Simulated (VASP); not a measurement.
**MgTe2Pb: what each functional gives, and what it costs**

Aim: the band gap of MgTe2Pb at many levels of theory on one cell, with the cost of each. The levels: PBE, LDA, PBEsol, r2SCAN, TB-mBJ, HSE06, LAK, r2SCAN50, B3LYP, PBE-EpsX, PBE + SOC and r2SCAN + SOC. The cell is invented: it takes the structure of a Materials Project entry for MgCdTe2 (space group 115 there), with some of its atoms replaced by other elements, volume scaled by an estimate. It may not be a known or stable phase. LASPH is on for some levels and off for others; the table marks which.

Program: VASP 6.6.1. Level of theory: PBE; plane waves and PAW (Pb_d, Te, Mg), in the first sound run; inputs show where later runs differ. Results are calculated unless marked as measured.

This is a report of a sequence of runs, with most program output left out.

## 1. The structure

Before any relaxation, the start is as follows. It takes space group P-4m2 (No. 115, tetragonal). The conventional cell has a = 4.735 Å, b = 4.735 Å, c = 6.661 Å, α = 90.00°, β = 90.00°, γ = 90.00°. Nearest to Pb lie 4 Te at 2.92 Å. Nearest to Te lie 2 Mg at 2.87 Å and 2 Pb at 2.92 Å. Nearest to Mg lie 4 Te at 2.87 Å. It derives from MgCdTe2. it takes the structure of a Materials Project entry for MgCdTe2 (space group 115 there), with some of its atoms replaced by other elements, volume scaled by an estimate. Farther neighbours and most contacts between anions are not listed.

Structure file:

```cif
data_structure
_symmetry_space_group_name_H-M 'P-4m2'
_symmetry_Int_Tables_number 115
_cell_length_a 4.7347
_cell_length_b 4.7347
_cell_length_c 6.6608
_cell_angle_alpha 90.000
_cell_angle_beta 90.000
_cell_angle_gamma 90.000
_cell_volume 149.32
loop_
_atom_site_label
_atom_site_type_symbol
_atom_site_symmetry_multiplicity
_atom_site_Wyckoff_symbol
_atom_site_fract_x
_atom_site_fract_y
_atom_site_fract_z
_atom_site_occupancy
Pb1 Pb 1 a 0.00000 0.00000 0.00000 1
Te1 Te 2 g 0.00000 0.50000 0.25545 1
Mg1 Mg 1 c 0.50000 0.50000 0.50000 1
```

## 2. Rough relaxation of the start cell

The start is only an estimate, so a cheap relaxation brings it near a minimum before any careful run. PBE, the usual starting point, adds the gradient of the density.

INCAR reads:

```
SYSTEM = MgTe2Pb
PREC = Normal
ENCUT = 400
EDIFF = 1E-05
NELM = 60
ISMEAR = -1
SIGMA = 0.05
LREAL = .FALSE.
ALGO = Fast
GGA = PE
NBANDS = 20
LORBIT = 11
LWAVE = .FALSE.
LCHARG = .FALSE.
KPAR = 4
IBRION = 2
NSW = 40
ISIF = 3
EDIFFG = -0.04
```

POSCAR reads:

```
MgTe2Pb
1.0
    4.7347140000      0.0000000000      0.0000000000
    0.0000000000      4.7347140000      0.0000000000
    0.0000000000      0.0000000000      6.6608280000
Pb Te Mg
1 2 1
Direct
    0.0000000000      0.0000000000      0.0000000000
    0.0000000000      0.5000000000      0.2554496500
    0.5000000000      0.0000000000      0.7445503500
    0.5000000000      0.5000000000      0.5000000000
```

KPOINTS reads:

```
Automatic mesh
0
Gamma
4 4 3
0 0 0
```

PAW data sets: Pb_d, Te and Mg (PBE family, release 64).

Run with:

```sh
$ mpirun -np 4 vasp_std
```

The job ended after 13 s (4 MPI ranks of Intel Xeon 6975P-C (Granite Rapids), shared host; peak memory 0.64 GiB; 47 s of CPU time).

The gap is read on the k-mesh alone, so it is an upper bound where the band edges lie off the mesh. This relaxation is a rough one on cheap settings, only to bring the start near its minimum. After so large a change of volume the plane waves of the start cell no longer fit, so the final stress carries a basis-set error. The run keeps the 8 symmetry operations of its start, so it cannot find a distortion of lower symmetry.

Relaxation path:

| step | energy less that of the first step (eV) | largest force (eV/Å) | pressure (GPa) | volume (Å³) |
| --- | --- | --- | --- | --- |
| 1 | 0.0000 | 1.6724 | 4.66 | 149.32 |
| 2 | -0.4156 | 0.6871 | -0.93 | 174.03 |
| 3 | -0.4174 | 0.7334 | -0.80 | 172.47 |
| 4 | -0.4174 | 0.7476 | -0.70 | 171.98 |
| 5 | -0.4832 | 0.5693 | -0.48 | 169.42 |
| 6 | -0.5544 | 0.0570 | 0.50 | 161.86 |
| 7 | -0.5572 | 0.0641 | 0.38 | 163.17 |
| 8 | -0.5586 | 0.0339 | -0.24 | 165.97 |
| 9 | -0.5595 | 0.0068 | 0.00 | 164.78 |

| conventional cell, symmetrised | before | after | change |
| --- | --- | --- | --- |
| a (Å) | 4.735 | 4.856 | +2.6 % |
| b (Å) | 4.735 | 4.856 | +2.6 % |
| c (Å) | 6.661 | 6.989 | +4.9 % |
| volume (Å³/atom) | 37.33 | 41.20 | +10.4 % |

The atoms that moved most (Å, as changes of fractional coordinates times the final cell):

| atom | dx | dy | dz | length |
| --- | --- | --- | --- | --- |
| Te2 | 0.000 | 0.000 | 0.231 | 0.231 |
| Te3 | 0.000 | 0.000 | -0.231 | 0.231 |

The relaxed structure:

```cif
data_structure
_symmetry_space_group_name_H-M 'P 1'
_symmetry_Int_Tables_number 1
_cell_length_a 4.8557
_cell_length_b 4.8557
_cell_length_c 6.9889
_cell_angle_alpha 90.000
_cell_angle_beta 90.000
_cell_angle_gamma 90.000
_cell_volume 164.78
loop_
_atom_site_label
_atom_site_type_symbol
_atom_site_fract_x
_atom_site_fract_y
_atom_site_fract_z
_atom_site_occupancy
Pb1 Pb 0.00000 0.00000 0.00000 1
Te2 Te 0.00000 0.50000 0.28846 1
Te3 Te 0.50000 0.00000 0.71154 1
Mg4 Mg 0.50000 0.50000 0.50000 1
```

A gap read on the k-mesh alone can miss the band edges.

Numbers from this step:

- electrons: 28
- bands: 20
- irreducible k-points: 12
- symmetry operations: 8
- free energy (TOTEN): -13.42 eV
- Fermi energy: 3.245 eV
- pressure: 0.001419 GPa
- metallic: no
- valence top at k: 0.5, 0, 0
- conduction bottom at k: 0.5, 0.5, 0
- least direct gap at k: 0.25, 0.25, 0
- SCF cycles over all ionic steps: 80
- gap on the k-mesh: 1.208 eV
- least direct gap on the k-mesh: 1.837 eV

It ends with a largest force of 0.007 eV/Å and a pressure of 0.00 GPa.

## 3. Second relaxation

A relaxation keeps the plane waves of the cell it began with, so it is repeated from the new cell, on a basis made for it.

INCAR is that of step 2.

POSCAR reads:

```
MgTe2Pb
1.0
    4.8556872069      0.0000000000      0.0000000000
    0.0000000000      4.8556872069      0.0000000000
    0.0000000000      0.0000000000      6.9888935447
Pb Te Mg
1 2 1
Direct
    0.0000000000      0.0000000000      0.0000000000
    0.0000000000      0.5000000000      0.2884569215
    0.5000000000      0.0000000000      0.7115430785
    0.5000000000      0.5000000000      0.5000000000
```

KPOINTS is that of step 2.

Run with:

```sh
$ mpirun -np 4 vasp_std
```

Elapsed: 3.6 s, on 4 MPI ranks; peak memory 0.64 GiB; 7.9 s of CPU time.

Little changed from the start: no atom moved by 0.005 Å and no cell edge by 0.1 %.

This step gave:

| Item | Value |
| --- | --- |
| Fermi energy | 3.244 eV |
| pressure | 0.03477 GPa |
| SCF cycles over all ionic steps | 13 |
| gap on the k-mesh | 1.207 eV |

It ends with a largest force of 0.007 eV/Å and a pressure of 0.03 GPa. The volume moved by under 0.01 %: the run met its threshold at the first step.

## 4. Bands with PBE, k 3×3×2

Levels along the symmetry lines show where the bands peak and cross; KPOINTS_OPT computes them in the converged potential.

INCAR reads:

```
SYSTEM = MgTe2Pb
PREC = Accurate
ENCUT = 400
EDIFF = 1E-06
NELM = 100
ISMEAR = 0
SIGMA = 0.02
LREAL = .FALSE.
ALGO = Normal
GGA = PE
NBANDS = 28
LORBIT = 11
LWAVE = .FALSE.
LCHARG = .FALSE.
KPAR = 2
NCORE = 2
```

POSCAR is that of step 3.

KPOINTS reads:

```
Automatic mesh
0
Gamma
3 3 2
0 0 0
```

KPOINTS_OPT reads:

```
Line mode
16
Line-mode
Reciprocal
  0.00000000   0.00000000   0.00000000 GAMMA
  0.00000000   0.50000000   0.00000000 X

  0.00000000   0.50000000   0.00000000 X
  0.50000000   0.50000000   0.00000000 M

  0.50000000   0.50000000   0.00000000 M
  0.00000000   0.00000000   0.00000000 GAMMA

  0.00000000   0.00000000   0.00000000 GAMMA
  0.00000000   0.00000000   0.50000000 Z

  0.00000000   0.00000000   0.50000000 Z
  0.00000000   0.50000000   0.50000000 R

  0.00000000   0.50000000   0.50000000 R
  0.50000000   0.50000000   0.50000000 A

  0.50000000   0.50000000   0.50000000 A
  0.00000000   0.00000000   0.50000000 Z

  0.00000000   0.50000000   0.00000000 X
  0.00000000   0.50000000   0.50000000 R

  0.50000000   0.50000000   0.00000000 M
  0.50000000   0.50000000   0.50000000 A
```

Run with:

```sh
$ mpirun -np 4 vasp_std
```

It took 21 s on 4 MPI ranks; peak memory 0.67 GiB; 77 s of CPU time.

Spin-orbit coupling is off here; with elements this heavy it splits and shifts levels by tenths of an eV or more.

Numbers from this step:

```yaml
scf_cycles: 14
bands: 28
irreducible_k_points: 6
free_energy_toten: -13.38 eV
fermi_energy: 2.655 eV
pressure: 0.1016 GPa
least_gap_on_mesh_and_path: 0.8903 eV
least_direct_gap_on_mesh_and_path: 1.545 eV
valence_top_at_k: 0.5, 0.5, 0.5
least_direct_gap_at_k: 0, 0, 0.5
```

The electronic bands at the labelled points (eV, zero at the valence-band top; v1 is the highest filled band, c1 the lowest empty one):

| point | v4 | v3 | v2 | v1 | c1 | c2 | c3 | c4 |
| --- | --- | --- | --- | --- | --- | --- | --- | --- |
| Γ | -2.05 | -1.67 | -1.27 | -1.27 | 1.37 | 1.62 | 2.10 | 2.10 |
| 0.47 of the way | -2.34 | -1.99 | -1.38 | -0.69 | 1.55 | 2.12 | 2.25 | 2.61 |
| X | -2.76 | -1.83 | -1.80 | -0.31 | 2.21 | 2.24 | 2.49 | 2.63 |
| 0.47 of the way | -2.69 | -2.37 | -2.22 | -0.56 | 1.58 | 1.59 | 3.38 | 3.41 |
| M | -2.59 | -2.59 | -2.30 | -1.28 | 0.89 | 0.89 | 2.74 | 4.62 |
| 0.47 of the way | -2.82 | -2.14 | -2.04 | -0.54 | 1.29 | 2.25 | 3.02 | 3.67 |
| Γ | -2.05 | -1.67 | -1.27 | -1.27 | 1.37 | 1.62 | 2.10 | 2.10 |
| 0.47 of the way | -2.40 | -1.50 | -1.50 | -1.05 | 1.24 | 1.88 | 2.36 | 2.36 |
| Z | -2.07 | -1.95 | -1.95 | -0.57 | 0.98 | 2.26 | 2.63 | 2.73 |
| 0.53 of the way | -2.08 | -1.94 | -1.84 | -0.90 | 1.56 | 2.33 | 2.41 | 2.74 |
| R | -1.82 | -1.82 | -1.75 | -1.65 | 1.13 | 2.14 | 2.86 | 2.99 |
| 0.47 of the way | -2.61 | -2.23 | -1.96 | -0.58 | 1.73 | 1.93 | 3.47 | 3.66 |
| A | -2.81 | -2.81 | -2.55 | 0.00 | 2.23 | 2.23 | 3.17 | 3.72 |
| 0.47 of the way | -2.82 | -2.08 | -1.72 | -0.55 | 1.52 | 2.50 | 2.99 | 4.05 |
| Z | -2.07 | -1.95 | -1.95 | -0.57 | 0.98 | 2.26 | 2.63 | 2.73 |
| jump to X | -2.76 | -1.83 | -1.80 | -0.31 | 2.21 | 2.24 | 2.49 | 2.63 |
| 0.47 of the way | -2.30 | -1.83 | -1.78 | -0.80 | 1.68 | 2.32 | 2.53 | 2.81 |
| R | -1.82 | -1.82 | -1.75 | -1.65 | 1.13 | 2.14 | 2.86 | 2.99 |
| jump to M | -2.59 | -2.59 | -2.30 | -1.28 | 0.89 | 0.89 | 2.74 | 4.62 |
| 0.47 of the way | -2.69 | -2.69 | -2.41 | -0.70 | 1.35 | 1.35 | 3.16 | 3.98 |
| A | -2.81 | -2.81 | -2.55 | 0.00 | 2.23 | 2.23 | 3.17 | 3.72 |

Of the projections kept (Pb, Te, Mg), the largest for each band there; the rest of the weight can lie on other orbitals:

| point | v4 | v3 | v2 | v1 | c1 | c2 | c3 | c4 |
| --- | --- | --- | --- | --- | --- | --- | --- | --- |
| Γ | Te 0.70 | Te 0.83 | Te 0.90 | Te 0.90 | Pb 0.55 | Te 0.49 | Pb 0.72 | Pb 0.72 |
| X | Te 0.73 | Te 0.93 | Te 0.77 | Te 0.78 | Te 0.50 | Pb 0.64 | Pb 0.72 | Te 0.53 |
| M | Te 0.76 | Te 0.76 | Te 0.92 | Te 0.77 | Pb 0.59 | Pb 0.59 | Mg 0.50 | Pb 0.54 |
| Γ | Te 0.70 | Te 0.83 | Te 0.90 | Te 0.90 | Pb 0.55 | Te 0.49 | Pb 0.72 | Pb 0.72 |
| Z | Te 0.92 | Te 0.75 | Te 0.75 | Te 0.79 | Pb 0.73 | Te 0.50 | Te 0.64 | Pb 0.64 |
| R | Te 0.93 | Te 0.86 | Te 0.78 | Te 0.79 | Te 0.38 | Pb 0.72 | Pb 0.61 | Te 0.39 |

The gap is 0.89 eV, indirect, from A to M.

## 5. Bands with LDA, k 3×3×2

This step: LDA; plane waves and PAW (Pb_d, Te, Mg); invented cell (VASP 6.6.1).

LDA, the lowest rung, knows the local density alone.

Edit INCAR of step 4 so:

```diff
@@ -9,3 +9,3 @@
 ALGO = Normal
-GGA = PE
+GGA = CA
 NBANDS = 28
```

POSCAR is that of step 4.

KPOINTS is that of step 4.

KPOINTS_OPT is that of step 4.

Run with:

```sh
$ mpirun -np 4 vasp_std
```

Wall time 21 s (4 MPI ranks); peak memory 0.64 GiB.

The PAW data sets were made with PBE, though LDA sets exist; this is a small mismatch.

This step gave:

```
free energy (TOTEN)               : -15.22 eV
Fermi energy                      : 2.444 eV
pressure                          : -1.973 GPa
least gap on mesh and path        : 0.7577 eV
least direct gap on mesh and path : 1.407 eV
```

The electronic bands at the labelled points (eV, zero at the valence-band top; v1 is the highest filled band, c1 the lowest empty one):

| point | v4 | v3 | v2 | v1 | c1 | c2 | c3 | c4 |
| --- | --- | --- | --- | --- | --- | --- | --- | --- |
| Γ | -2.09 | -1.68 | -1.26 | -1.26 | 1.25 | 1.50 | 2.03 | 2.03 |
| 0.47 of the way | -2.34 | -2.00 | -1.37 | -0.70 | 1.44 | 2.00 | 2.18 | 2.53 |
| X | -2.79 | -1.81 | -1.80 | -0.32 | 2.11 | 2.14 | 2.43 | 2.53 |
| 0.47 of the way | -2.71 | -2.39 | -2.22 | -0.57 | 1.46 | 1.48 | 3.29 | 3.33 |
| M | -2.60 | -2.60 | -2.29 | -1.31 | 0.76 | 0.76 | 2.63 | 4.56 |
| 0.47 of the way | -2.85 | -2.15 | -2.03 | -0.55 | 1.18 | 2.15 | 2.92 | 3.59 |
| Γ | -2.09 | -1.68 | -1.26 | -1.26 | 1.25 | 1.50 | 2.03 | 2.03 |
| 0.47 of the way | -2.41 | -1.49 | -1.49 | -1.07 | 1.11 | 1.77 | 2.30 | 2.30 |
| Z | -2.06 | -1.95 | -1.95 | -0.58 | 0.83 | 2.18 | 2.51 | 2.66 |
| 0.53 of the way | -2.09 | -1.93 | -1.85 | -0.92 | 1.44 | 2.24 | 2.34 | 2.66 |
| R | -1.81 | -1.80 | -1.75 | -1.66 | 1.00 | 2.07 | 2.78 | 2.92 |
| 0.47 of the way | -2.62 | -2.24 | -1.95 | -0.59 | 1.62 | 1.83 | 3.40 | 3.54 |
| A | -2.83 | -2.83 | -2.55 | 0.00 | 2.13 | 2.13 | 3.10 | 3.62 |
| 0.47 of the way | -2.85 | -2.08 | -1.72 | -0.56 | 1.41 | 2.41 | 2.89 | 3.94 |
| Z | -2.06 | -1.95 | -1.95 | -0.58 | 0.83 | 2.18 | 2.51 | 2.66 |
| jump to X | -2.79 | -1.81 | -1.80 | -0.32 | 2.11 | 2.14 | 2.43 | 2.53 |
| 0.47 of the way | -2.32 | -1.81 | -1.78 | -0.82 | 1.57 | 2.25 | 2.44 | 2.72 |
| R | -1.81 | -1.80 | -1.75 | -1.66 | 1.00 | 2.07 | 2.78 | 2.92 |
| jump to M | -2.60 | -2.60 | -2.29 | -1.31 | 0.76 | 0.76 | 2.63 | 4.56 |
| 0.47 of the way | -2.71 | -2.71 | -2.41 | -0.72 | 1.22 | 1.22 | 3.06 | 3.91 |
| A | -2.83 | -2.83 | -2.55 | 0.00 | 2.13 | 2.13 | 3.10 | 3.62 |

Of the projections kept (Pb, Te, Mg), the largest for each band there; the rest of the weight can lie on other orbitals:

| point | v4 | v3 | v2 | v1 | c1 | c2 | c3 | c4 |
| --- | --- | --- | --- | --- | --- | --- | --- | --- |
| Γ | Te 0.70 | Te 0.82 | Te 0.90 | Te 0.90 | Pb 0.53 | Te 0.49 | Pb 0.71 | Pb 0.71 |
| X | Te 0.72 | Te 0.93 | Te 0.77 | Te 0.78 | Te 0.51 | Pb 0.63 | Pb 0.71 | Te 0.53 |
| M | Te 0.76 | Te 0.76 | Te 0.92 | Te 0.77 | Pb 0.58 | Pb 0.58 | Mg 0.51 | Pb 0.53 |
| Γ | Te 0.70 | Te 0.82 | Te 0.90 | Te 0.90 | Pb 0.53 | Te 0.49 | Pb 0.71 | Pb 0.71 |
| Z | Te 0.91 | Te 0.75 | Te 0.75 | Te 0.79 | Pb 0.72 | Te 0.50 | Te 0.65 | Pb 0.63 |
| R | Te 0.85 | Te 0.93 | Te 0.77 | Te 0.79 | Te 0.39 | Pb 0.72 | Pb 0.60 | Te 0.39 |

Force by atom:

| atom | x (eV/Å) | y (eV/Å) | z (eV/Å) | size |
| --- | --- | --- | --- | --- |
| Pb1 | 0.000 | 0.000 | 0.000 | 0.000 |
| Te2 | 0.000 | 0.000 | -0.147 | 0.147 |
| Te3 | 0.000 | 0.000 | 0.147 | 0.147 |
| Mg4 | 0.000 | 0.000 | 0.000 | 0.000 |

The gap is 0.76 eV, indirect, from A to M. Against PBE that is -0.13 eV; the cost is about the same.

## 6. Bands with PBEsol, k 3×3×2

This step: PBEsol; plane waves and PAW (Pb_d, Te, Mg); invented cell (VASP 6.6.1).

PBEsol restores the gradient expansion of exchange and is tuned for the cells of solids.

Edit INCAR of step 5 so:

```diff
@@ -9,3 +9,3 @@
 ALGO = Normal
-GGA = CA
+GGA = PS
 NBANDS = 28
```

POSCAR is that of step 5.

KPOINTS is that of step 5.

KPOINTS_OPT is that of step 5.

Run with:

```sh
$ mpirun -np 4 vasp_std
```

Wall time 22 s (4 MPI ranks); peak memory 0.66 GiB.

The PAW data sets were made with PBE, which is usual practice but a small mismatch for other functionals.

Electronic bands along the path, in eV, zero at the valence-band top; v1 is the highest filled band, c1 the lowest empty one:

| point | v4 | v3 | v2 | v1 | c1 | c2 | c3 | c4 |
| --- | --- | --- | --- | --- | --- | --- | --- | --- |
| Γ | -2.07 | -1.68 | -1.26 | -1.26 | 1.31 | 1.57 | 2.07 | 2.07 |
| 0.47 of the way | -2.34 | -2.00 | -1.37 | -0.69 | 1.50 | 2.06 | 2.23 | 2.58 |
| X | -2.77 | -1.82 | -1.80 | -0.32 | 2.17 | 2.18 | 2.48 | 2.60 |
| 0.47 of the way | -2.70 | -2.39 | -2.22 | -0.57 | 1.52 | 1.53 | 3.34 | 3.39 |
| M | -2.60 | -2.60 | -2.29 | -1.31 | 0.81 | 0.81 | 2.69 | 4.61 |
| 0.47 of the way | -2.84 | -2.14 | -2.04 | -0.55 | 1.23 | 2.20 | 2.98 | 3.66 |
| Γ | -2.07 | -1.68 | -1.26 | -1.26 | 1.31 | 1.57 | 2.07 | 2.07 |
| 0.47 of the way | -2.40 | -1.49 | -1.49 | -1.06 | 1.17 | 1.84 | 2.34 | 2.34 |
| Z | -2.06 | -1.95 | -1.95 | -0.57 | 0.90 | 2.24 | 2.55 | 2.71 |
| 0.53 of the way | -2.09 | -1.93 | -1.84 | -0.91 | 1.51 | 2.29 | 2.39 | 2.70 |
| R | -1.81 | -1.81 | -1.75 | -1.66 | 1.08 | 2.11 | 2.83 | 2.96 |
| 0.47 of the way | -2.61 | -2.24 | -1.95 | -0.59 | 1.69 | 1.88 | 3.44 | 3.58 |
| A | -2.82 | -2.82 | -2.55 | 0.00 | 2.19 | 2.19 | 3.13 | 3.64 |
| 0.47 of the way | -2.84 | -2.08 | -1.72 | -0.56 | 1.47 | 2.46 | 2.95 | 3.98 |
| Z | -2.06 | -1.95 | -1.95 | -0.57 | 0.90 | 2.24 | 2.55 | 2.71 |
| jump to X | -2.77 | -1.82 | -1.80 | -0.32 | 2.17 | 2.18 | 2.48 | 2.60 |
| 0.47 of the way | -2.31 | -1.82 | -1.78 | -0.81 | 1.64 | 2.30 | 2.48 | 2.77 |
| R | -1.81 | -1.81 | -1.75 | -1.66 | 1.08 | 2.11 | 2.83 | 2.96 |
| jump to M | -2.60 | -2.60 | -2.29 | -1.31 | 0.81 | 0.81 | 2.69 | 4.61 |
| 0.47 of the way | -2.70 | -2.70 | -2.41 | -0.72 | 1.28 | 1.28 | 3.12 | 3.95 |
| A | -2.82 | -2.82 | -2.55 | 0.00 | 2.19 | 2.19 | 3.13 | 3.64 |

Of the projections kept (Pb, Te, Mg), the largest for each band there; the rest of the weight can lie on other orbitals:

| point | v4 | v3 | v2 | v1 | c1 | c2 | c3 | c4 |
| --- | --- | --- | --- | --- | --- | --- | --- | --- |
| Γ | Te 0.70 | Te 0.82 | Te 0.90 | Te 0.90 | Pb 0.54 | Te 0.49 | Pb 0.72 | Pb 0.72 |
| X | Te 0.72 | Te 0.93 | Te 0.77 | Te 0.78 | Te 0.51 | Pb 0.63 | Pb 0.71 | Te 0.53 |
| M | Te 0.76 | Te 0.76 | Te 0.92 | Te 0.77 | Pb 0.58 | Pb 0.58 | Mg 0.50 | Pb 0.54 |
| Γ | Te 0.70 | Te 0.82 | Te 0.90 | Te 0.90 | Pb 0.54 | Te 0.49 | Pb 0.72 | Pb 0.72 |
| Z | Te 0.92 | Te 0.75 | Te 0.75 | Te 0.79 | Pb 0.73 | Te 0.50 | Te 0.65 | Pb 0.63 |
| R | Te 0.86 | Te 0.93 | Te 0.78 | Te 0.79 | Te 0.39 | Pb 0.72 | Pb 0.60 | Te 0.39 |

The gap is 0.81 eV, indirect, from A to M. Against PBE that is -0.08 eV; the cost is about the same.

## 7. Bands with r2SCAN, k 3×3×2

This step: r2SCAN; plane waves and PAW (Pb_d, Te, Mg); invented cell (VASP 6.6.1).

r2SCAN adds the kinetic-energy density, costs more than a GGA and is run with LASPH.

Edit INCAR of step 6 so:

```diff
@@ -9,3 +9,4 @@
 ALGO = Normal
-GGA = PS
+METAGGA = R2SCAN
+LASPH = .TRUE.
 NBANDS = 28
```

POSCAR is that of step 6.

KPOINTS is that of step 6.

KPOINTS_OPT is that of step 6.

Run with:

```sh
$ mpirun -np 4 vasp_std
```

The job ended after 62 s (4 MPI ranks; peak memory 0.69 GiB; 4 min of CPU time).

The electronic bands at the labelled points (eV, zero at the valence-band top; v1 is the highest filled band, c1 the lowest empty one):

| point | v4 | v3 | v2 | v1 | c1 | c2 | c3 | c4 |
| --- | --- | --- | --- | --- | --- | --- | --- | --- |
| Γ | -2.01 | -1.77 | -1.38 | -1.38 | 1.56 | 1.98 | 2.32 | 2.32 |
| 0.47 of the way | -2.47 | -2.10 | -1.49 | -0.70 | 1.75 | 2.44 | 2.47 | 2.91 |
| X | -2.89 | -1.96 | -1.90 | -0.31 | 2.42 | 2.50 | 2.72 | 3.08 |
| 0.47 of the way | -2.82 | -2.49 | -2.35 | -0.58 | 1.78 | 1.79 | 3.66 | 3.84 |
| M | -2.72 | -2.72 | -2.44 | -1.32 | 1.06 | 1.06 | 3.04 | 4.96 |
| 0.47 of the way | -2.95 | -2.25 | -2.16 | -0.56 | 1.50 | 2.44 | 3.32 | 4.15 |
| Γ | -2.01 | -1.77 | -1.38 | -1.38 | 1.56 | 1.98 | 2.32 | 2.32 |
| 0.47 of the way | -2.54 | -1.61 | -1.61 | -1.07 | 1.46 | 2.25 | 2.59 | 2.59 |
| Z | -2.20 | -2.05 | -2.05 | -0.60 | 1.23 | 2.69 | 2.92 | 2.96 |
| 0.53 of the way | -2.20 | -2.07 | -1.95 | -0.93 | 1.90 | 2.56 | 2.63 | 3.05 |
| R | -1.96 | -1.93 | -1.86 | -1.70 | 1.45 | 2.35 | 3.11 | 3.31 |
| 0.47 of the way | -2.73 | -2.35 | -2.08 | -0.59 | 2.00 | 2.12 | 3.77 | 3.95 |
| A | -2.94 | -2.94 | -2.70 | 0.00 | 2.45 | 2.45 | 3.44 | 4.04 |
| 0.47 of the way | -2.96 | -2.21 | -1.84 | -0.57 | 1.77 | 2.72 | 3.28 | 4.37 |
| Z | -2.20 | -2.05 | -2.05 | -0.60 | 1.23 | 2.69 | 2.92 | 2.96 |
| jump to X | -2.89 | -1.96 | -1.90 | -0.31 | 2.42 | 2.50 | 2.72 | 3.08 |
| 0.47 of the way | -2.41 | -1.96 | -1.89 | -0.81 | 1.98 | 2.54 | 2.78 | 3.15 |
| R | -1.96 | -1.93 | -1.86 | -1.70 | 1.45 | 2.35 | 3.11 | 3.31 |
| jump to M | -2.72 | -2.72 | -2.44 | -1.32 | 1.06 | 1.06 | 3.04 | 4.96 |
| 0.47 of the way | -2.82 | -2.82 | -2.55 | -0.72 | 1.53 | 1.53 | 3.48 | 4.28 |
| A | -2.94 | -2.94 | -2.70 | 0.00 | 2.45 | 2.45 | 3.44 | 4.04 |

Of the projections kept (Pb, Te, Mg), the largest for each band there; the rest of the weight can lie on other orbitals:

| point | v4 | v3 | v2 | v1 | c1 | c2 | c3 | c4 |
| --- | --- | --- | --- | --- | --- | --- | --- | --- |
| Γ | Te 0.71 | Te 0.84 | Te 0.90 | Te 0.90 | Pb 0.57 | Te 0.50 | Pb 0.72 | Pb 0.72 |
| X | Te 0.74 | Te 0.93 | Te 0.78 | Te 0.77 | Te 0.50 | Pb 0.64 | Pb 0.73 | Te 0.53 |
| M | Te 0.77 | Te 0.77 | Te 0.93 | Te 0.77 | Pb 0.59 | Pb 0.59 | Mg 0.50 | Pb 0.56 |
| Γ | Te 0.71 | Te 0.84 | Te 0.90 | Te 0.90 | Pb 0.57 | Te 0.50 | Pb 0.73 | Pb 0.73 |
| Z | Te 0.92 | Te 0.76 | Te 0.76 | Te 0.79 | Pb 0.74 | Te 0.51 | Te 0.66 | Pb 0.65 |
| R | Te 0.93 | Te 0.87 | Te 0.79 | Te 0.78 | Te 0.38 | Pb 0.73 | Pb 0.62 | Te 0.40 |

The gap is 1.06 eV, indirect, from A to M. Against PBE that is +0.17 eV; this run took 3.0 times the core time.

(Continued in part 2 of 3.)

[Lines on the potential files, build, host, timing and source positions are cut from VASP's logs without a mark.]

[Logs are printed without paths, hosts, clocks, repeated set-up lines and the standing remarks that a program may print on its own settings, such as how far it seeks lower states.]

[Hosts, paths, dates, database ids (printed as entryN), source tags and the programs' standing remarks are cut or masked in the printed files.]

[A measured line is paired with the nearest computed mode of its activity, which favours agreement.]

[In band tables of VASP the shares of atoms and orbitals are scaled to a sum of 1 inside the atoms' spheres.]
